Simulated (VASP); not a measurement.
# BaEuS2 (P4/mmm) in VASP: notebook

BaEuS2 is run at these levels: LDA; tasks: single point.

Program: VASP 6.6.1. These are calculated values, not measurements. Logs are shortened: lines on timing, memory, paths and dates and some standing lists are left out, and cuts for length are marked.

### Step 1. The cell of the first run

The structure is tetragonal, space group P4/mmm (No. 123). Conventional cell: a = 4.422 Å, b = 4.422 Å, c = 6.255 Å, α = 90.00°, β = 90.00°, γ = 90.00°. Ba (site symmetry 4/mmm) has 6 S at 3.13 Å within 4.1 Å. Within 4.1 Å of Eu (site symmetry 4/mmm) lie 6 S at 3.13 Å. S (site symmetry 4/mmm) has 4 Eu at 3.13 Å and 2 Ba at 3.13 Å within 4.1 Å. Within 4.1 Å of S (site symmetry 4/mmm) lie 4 Ba at 3.13 Å and 2 Eu at 3.13 Å.

### Step 2. Single point, LDA, collinear spin

Contents of INCAR:

```
SYSTEM = BaEuS2
PREC = Accurate ; ENCUT = 600
EDIFF = 1E-6 ; ISMEAR = 0
SIGMA = 0.05 ; LREAL = .FALSE.
LASPH = .TRUE. ; NELM = 200
ALGO = Normal ; ISIF = 2
LWAVE = .FALSE. ; LCHARG = .FALSE.
ISPIN = 2 ; MAGMOM = 0.01 7.5 -0.04 -0.02
LORBIT = 11 ; LMAXMIX = 6
GGA = CA ; NBANDS = 32
GGA_COMPAT = .FALSE.
```

Contents of KPOINTS:

```
Automatic mesh
0
G
  4 4 3
  0 0 0
```

Contents of POSCAR:

```
BaEuS2
1.0
    4.4219981100      0.0000000000      0.0000000000
    0.0000000000      4.4219981100      0.0000000000
    0.0000000000      0.0000000000      6.2552101500
Ba Eu S
1 1 2
Direct
    0.0000000000      0.0000000000      0.0000000000
    0.5000000000      0.5000000000      0.5000000000
    0.0000000000      0.0000000000      0.5000000000
    0.5000000000      0.5000000000      0.0000000000
```

Potentials or basis: VASP PAW PBE potentials, release 64 (Ba_sv, Eu, S).

Command:

```console
$ cat potpaw_PBE.64/Ba_sv/POTCAR potpaw_PBE.64/Eu/POTCAR potpaw_PBE.64/S/POTCAR > POTCAR
$ mpirun -np 1 vasp_std > vasp.out
```

OUTCAR:

```text
SYSTEM = BaEuS2
   PREC = Accurate
   ENCUT = 600
   EDIFF = 1E-6
   ISMEAR = 0
   LREAL = .FALSE.
   LASPH = .TRUE.
   NELM = 200
   ISIF = 2
   ISPIN = 2
   LORBIT = 11
   GGA = CA

 ion  position               nearest neighbor table
   1  0.000  0.000  0.000-   4 3.13   4 3.13   4 3.13   4 3.13   3 3.13   3 3.13
   2  0.500  0.500  0.500-   3 3.13   3 3.13   3 3.13   3 3.13   4 3.13   4 3.13
   3  0.000  0.000  0.500-   2 3.13   2 3.13   2 3.13   2 3.13   1 3.13   1 3.13
   4  0.500  0.500  0.000-   1 3.13   1 3.13   1 3.13   1 3.13   2 3.13   2 3.13

  LATTYP: Found a simple tetragonal cell.
 ALAT       =     4.4219981100
 C/A-ratio  =     1.4145664458

  Lattice vectors:

 A1 = (   4.4219981100,   0.0000000000,   0.0000000000)
 A2 = (   0.0000000000,   4.4219981100,   0.0000000000)
 A3 = (   0.0000000000,   0.0000000000,   6.2552101500)

Analysis of symmetry for initial positions (statically):
=====================================================================
 Subroutine PRICEL returns:
 Original cell was already a primitive cell.

 Routine SETGRP: Setting up the symmetry group for a
 simple tetragonal supercell.

 Subroutine GETGRP returns: Found 16 space group operations
 (whereof 16 operations were pure point group operations)
 out of a pool of 16 trial point group operations.

The static configuration has the point symmetry D_4h.

Analysis of symmetry for dynamics (positions and initial velocities):
=====================================================================
 Subroutine PRICEL returns:
 Original cell was already a primitive cell.

 Routine SETGRP: Setting up the symmetry group for a
 simple tetragonal supercell.

 Subroutine GETGRP returns: Found 16 space group operations
 (whereof 16 operations were pure point group operations)
 out of a pool of 16 trial point group operations.

The dynamic configuration has the point symmetry D_4h.

Analysis of structural, dynamic, and magnetic symmetry:
=====================================================================
 Subroutine PRICEL returns:
 Original cell was already a primitive cell.

 Routine SETGRP: Setting up the symmetry group for a
 simple tetragonal supercell.

 Subroutine GETGRP returns: Found 16 space group operations
 (whereof 16 operations were pure point group operations)
 out of a pool of 16 trial point group operations.

The overall configuration has the point symmetry D_4h.

 Subroutine INISYM returns: Found 16 space group operations
 (whereof 16 operations are pure point group operations),
 and found     1 'primitive' translations

----------------------------------------------------------------------------------------

                                     Primitive cell

  volume of cell :     122.3148

  direct lattice vectors                    reciprocal lattice vectors
     4.421998110  0.000000000  0.000000000     0.226142114  0.000000000  0.000000000
     0.000000000  4.421998110  0.000000000     0.000000000  0.226142114  0.000000000
     0.000000000  0.000000000  6.255210150     0.000000000  0.000000000  0.159866731

  length of vectors
     4.421998110  4.421998110  6.255210150     0.226142114  0.226142114  0.159866731

  position of ions in fractional coordinates (direct lattice)
     0.000000000  0.000000000  0.000000000
     0.500000000  0.500000000  0.500000000
     0.000000000  0.000000000  0.500000000
     0.500000000  0.500000000  0.000000000

  ion indices of the primitive-cell ions
   primitive index   ion index
                 1           1
                 2           2
                 3           3
                 4           4

----------------------------------------------------------------------------------------

 KPOINTS: Automatic mesh

Automatic generation of k-mesh.
 Grid dimensions read from file:
 generate k-points for:    4    4    3

 Generating k-lattice:

  Cartesian coordinates                     Fractional coordinates (reciprocal lattice)
     0.056535528  0.000000000  0.000000000     0.250000000  0.000000000  0.000000000
     0.000000000  0.056535528  0.000000000     0.000000000  0.250000000  0.000000000
     0.000000000  0.000000000  0.053288910     0.000000000  0.000000000  0.333333333

  Length of vectors
     0.056535528  0.056535528  0.053288910

  Shift w.r.t. Gamma in fractional coordinates (k-lattice)
     0.000000000  0.000000000  0.000000000

 Subroutine IBZKPT returns following result:
 ===========================================

 Found     12 irreducible k-points:

 Following reciprocal coordinates:
            Coordinates               Weight
  0.000000  0.000000  0.000000      1.000000
  0.250000  0.000000  0.000000      4.000000
  0.500000  0.000000  0.000000      2.000000
  0.250000  0.250000  0.000000      4.000000
  0.500000  0.250000  0.000000      4.000000
  0.500000  0.500000  0.000000      1.000000
  0.000000  0.000000  0.333333      2.000000
  0.250000  0.000000  0.333333      8.000000
  0.500000  0.000000  0.333333      4.000000
  0.250000  0.250000  0.333333      8.000000
  0.500000  0.250000  0.333333      8.000000
  0.500000  0.500000  0.333333      2.000000
   k-points           NKPTS =     12   k-points in BZ     NKDIM =     12   number of bands    NBANDS=     32
   number of dos      NEDOS =    301   number of ions     NIONS =      4
   total plane-waves  NPLWV =  64800
   dimension x,y,z NGX =    36 NGY =   36 NGZ =   50
   dimension x,y,z NGXF=    72 NGYF=   72 NGZF=  100
   ions per type =               1   1   2
   NGX,Y,Z   is equivalent  to a cutoff of  13.53, 13.53, 13.29 a.u.
   NGXF,Y,Z  is equivalent  to a cutoff of  27.07, 27.07, 26.58 a.u.
 SYSTEM =  BaEuS2
   PREC   = accura    normal or accurate (medium, high low for compatibility)
   ISTART =      0    job   : 0-new  1-cont  2-samecut
   ICHARG =      2    charge: 1-file 2-atom 10-const
   ISPIN  =      2    spin polarized calculation?
   LNONCOLLINEAR =      F non collinear calculations
   LSORBIT =      F    spin-orbit coupling
   LASPH  =      T    aspherical Exc in radial PAW
   ENCUT  =  600.0 eV  44.10 Ry    6.64 a.u.   8.83  8.83 12.49*2*pi/ulx,y,z
   NELM   =    200;   NELMIN=  2; NELMDL= -5     # of ELM steps
   EDIFF  = 0.1E-05   stopping-criterion for ELM
   LREAL  =      F    real-space projection
   EDIFFG = 0.1E-04   stopping-criterion for IOM
   NSW    =      0    number of steps for IOM
   IBRION =     -1    ionic relax: 0-MD 1-quasi-New 2-CG
   NFREE  =      0    steps in history (QN), initial steepest desc. (CG)
   ISIF   =      2    stress and relaxation
   ISYM   =      2    0-nonsym 1-usesym 2-fastsym
   POTIM  = 0.5000    time-step for ionic-motion
   TEBEG  =    0.0;   TEEND  =   0.0 temperature during run
   PSTRESS=    0.0 pullay stress
   NELECT =      39.0000    total number of electrons
   NUPDOWN=      -1.0000    fix difference up-down
   EMIN   =  10.00;   EMAX   =-10.00  energy-range for DOS
   EFERMI =   0.00;   METHOD = LEGACY
   ISMEAR =     0;   SIGMA  =   0.05  broadening in eV -4-tet -1-fermi 0-gaus
   EFERMI_NEDOS =   21; number of points for ismear=-14 and -15
   IALGO  =     38    algorithm
   IMIX   =      4    mixing-type and parameters
     AMIX     =   0.40;   BMIX     =  1.00
     AMIX_MAG =   1.60;   BMIX_MAG =  1.00
  volume/ion in A,a.u.               =      30.58       206.36
  Fermi-wavevector in a.u.,A,eV,Ry     =   1.118416  2.113500 17.018906  1.250854
  Thomas-Fermi vector in A             =   2.255047
   LORBIT       =     11    0 simple, 1 ext, 2 COOP (PROOUT), +10 PAW based schemes
   GGA     = CA    functional components
   LHFCALC =     F    Hartree Fock is set to
   AEXX    =    0.0000 exact exchange contribution
   IVDW    =     0    specifies the selected vdW correction
   LEPSILON=     F    determine dielectric tensor
   LRPA    =     F    only Hartree local field effects (RPA)
 spin polarized calculation
 Gauss-broadening in eV      SIGMA  =   0.05
  energy-cutoff  :      600.00
  volume of cell :      122.31
 maximum number of plane-waves:      4129
 NGX is ok and might be reduce to    36
   NGX = 17   NGY = 17   NGZ = 25

 number of electron      38.9999997 magnetization       6.9845875

 Free energy of the ion-electron system (eV)
  ---------------------------------------------------
  ext. energy  EPLUGINS =         0.00000000
  ---------------------------------------------------
  free energy    TOTEN  =       -31.29412863 eV

  energy without entropy =      -31.29097980  energy(sigma->0) =      -31.29255422

 E-fermi :   3.1927     XC(G=0):  -9.2979

 val. band max:        3.1836845857   @ k =   0.0000   0.0000   0.0000
 cond. band min:       3.2044160839   @ k =   0.0000   0.0000   0.0000
 fundamental gap:      0.0207314982
 Fermi energy:         3.1926667831

 spin component 1

 k-point     1 :       0.0000    0.0000    0.0000
  band No.  band energies     occupation
      1     -38.0628      1.00000
      2     -24.3936      1.00000
      3     -17.0038      1.00000
      4     -16.9879      1.00000
      5     -16.9879      1.00000
      6      -9.8456      1.00000
[... 23 lines left out ...]
     30       5.5239      0.00000
     31       6.9741      0.00000

 k-point     2 :       0.2500    0.0000    0.0000
  band No.  band energies     occupation
      1     -38.0618      1.00000
      2     -24.3824      1.00000
      3     -17.0384      1.00000
      4     -16.9997      1.00000
      5     -16.9821      1.00000
      6     -10.3597      1.00000
[... 23 lines left out ...]
     30       6.8391      0.00000
     31       6.9948      0.00000

 k-point     3 :       0.5000    0.0000    0.0000
  band No.  band energies     occupation
      1     -38.0607      1.00000
      2     -24.3713      1.00000
      3     -17.0880      1.00000
      4     -16.9956      1.00000
      5     -16.9763      1.00000
      6     -10.7296      1.00000
[... 295 lines left out ...]
     30       7.4898      0.00000
     31       7.5842      0.00000

 k-point    12 :       0.5000    0.5000    0.3333
  band No.  band energies     occupation
      1     -38.0587      1.00000
      2     -24.3512      1.00000
      3     -17.0561      1.00000
      4     -17.0561      1.00000
      5     -16.9967      1.00000
      6     -10.2459      1.00000
[... 23 lines left out ...]
     30       7.3937      0.00000
     31       7.7913      0.00000
 Fermi energy:         3.1926667831

 spin component 2

 k-point     1 :       0.0000    0.0000    0.0000
  band No.  band energies     occupation
      1     -35.2491      1.00000
      2     -24.3857      1.00000
      3     -14.9235      1.00000
      4     -14.8966      1.00000
      5     -14.8966      1.00000
      6      -9.8264      1.00000
[... 23 lines left out ...]
     30       7.4536      0.00000
     31       7.5215      0.00000

 k-point     2 :       0.2500    0.0000    0.0000
  band No.  band energies     occupation
      1     -35.2476      1.00000
      2     -24.3746      1.00000
      3     -14.9765      1.00000
      4     -14.9169      1.00000
      5     -14.8877      1.00000
      6     -10.3526      1.00000
[... 23 lines left out ...]
     30       7.7656      0.00000
     31       7.8432      0.00000

 k-point     3 :       0.5000    0.0000    0.0000
  band No.  band energies     occupation
      1     -35.2462      1.00000
      2     -24.3634      1.00000
      3     -15.0532      1.00000
      4     -14.9103      1.00000
      5     -14.8788      1.00000
      6     -10.7223      1.00000
[... 295 lines left out ...]
     30       8.0480      0.00000
     31       8.1969      0.00000

 k-point    12 :       0.5000    0.5000    0.3333
  band No.  band energies     occupation
      1     -35.2433      1.00000
      2     -24.3434      1.00000
      3     -14.9904      1.00000
      4     -14.9904      1.00000
      5     -14.9182      1.00000
      6     -10.2430      1.00000
[... 23 lines left out ...]
     30       8.0521      0.00000
     31       8.4206      0.00000
 [bands above 31 left out]

------------------------ aborting loop because EDIFF is reached ----------------------------------------

  FORCE on cell =-STRESS in cart. coord.  units (eV):
  Direction    XX          YY          ZZ          XY          YZ          ZX
  --------------------------------------------------------------------------------------
  -------------------------------------------------------------------------------------
  Total       -3.6114440     -3.6114440     -3.5920083      0.0000000      0.0000000      0.0000000
  in kB      -47.3055893    -47.3055893    -47.0510056      0.0000000      0.0000000      0.0000000
  external PRESSURE =     -47.2207280 kB  Pullay stress =       0.0000000 kB

 VOLUME and BASIS-vectors are now :
 -----------------------------------------------------------------------------
  energy-cutoff  :      600.00
  volume of cell :      122.31
      direct lattice vectors                 reciprocal lattice vectors
     4.421998110  0.000000000  0.000000000     0.226142114  0.000000000  0.000000000
     0.000000000  4.421998110  0.000000000     0.000000000  0.226142114  0.000000000
     0.000000000  0.000000000  6.255210150     0.000000000  0.000000000  0.159866731

 POSITION                                       TOTAL-FORCE (eV/Angst)
 -----------------------------------------------------------------------------------
      0.00000      0.00000      0.00000         0.000000      0.000000      0.000000
      2.21100      2.21100      3.12761         0.000000      0.000000      0.000000
      0.00000      0.00000      3.12761         0.000000      0.000000      0.000000
      2.21100      2.21100      0.00000         0.000000      0.000000      0.000000
 -----------------------------------------------------------------------------------
    total drift:                                0.000000      0.000000      0.000000

  FREE ENERGIE OF THE ION-ELECTRON SYSTEM (eV)
  ---------------------------------------------------
  free  energy   TOTEN  =       -31.2941286342 eV

  energy  without entropy=      -31.2909798016  energy(sigma->0) =      -31.29255422

 total charge

# of ion       s       p       d       f       tot
--------------------------------------------------
    1        2.008   5.592   0.324   0.000   7.924
    2        2.017   5.691   0.232   6.702  14.642
    3        1.310   2.368   0.000   0.000   3.678
    4        1.312   2.388   0.000   0.000   3.700
--------------------------------------------------
tot          6.647  16.039   0.556   6.702  29.944

 magnetization (x)

# of ion       s       p       d       f       tot
--------------------------------------------------
    1       -0.000   0.000   0.018   0.000   0.018
    2       -0.010  -0.090   0.052   6.679   6.631
    3       -0.003  -0.035   0.000   0.000  -0.038
    4       -0.002  -0.018   0.000   0.000  -0.020
--------------------------------------------------
tot         -0.014  -0.144   0.070   6.679   6.592
```

Run time: 2.3 min. Hardware: 1 thread of Intel Xeon (Emerald Rapids), shared host; peak memory 0.29 GiB.

Results:

```
Free energy                                           : -31.2941 eV
Pressure                                              : -4.7 GPa
Band gap on the k mesh                                : zero (filled and empty bands overlap)
Net moment                                            : 6.98 μB per cell
Site moments                                          : Ba +0.02; Eu +6.63; S -0.04, -0.02 μB
Valence electrons inside the program's atomic spheres : Ba 7.92; Eu 14.64; S 3.68, 3.70
```

Caveat: the cell stands under tension; the PAW data sets were made with another functional, which shifts forces and pressure a little; spin-orbit coupling is left out, which moves the levels of the heavy elements; a cell with one magnetic atom can't hold antiferromagnetic order, which such compounds often take; semilocal functionals describe open f shells poorly, which spoils levels, moments and volumes. With open d or f shells a metallic result of LDA can be an artefact of self-interaction; +U or a hybrid may open a gap.

(Part 1 of 2 ends here.)

The gap in the log of VASP goes by the Fermi energy; the results here count the filled bands.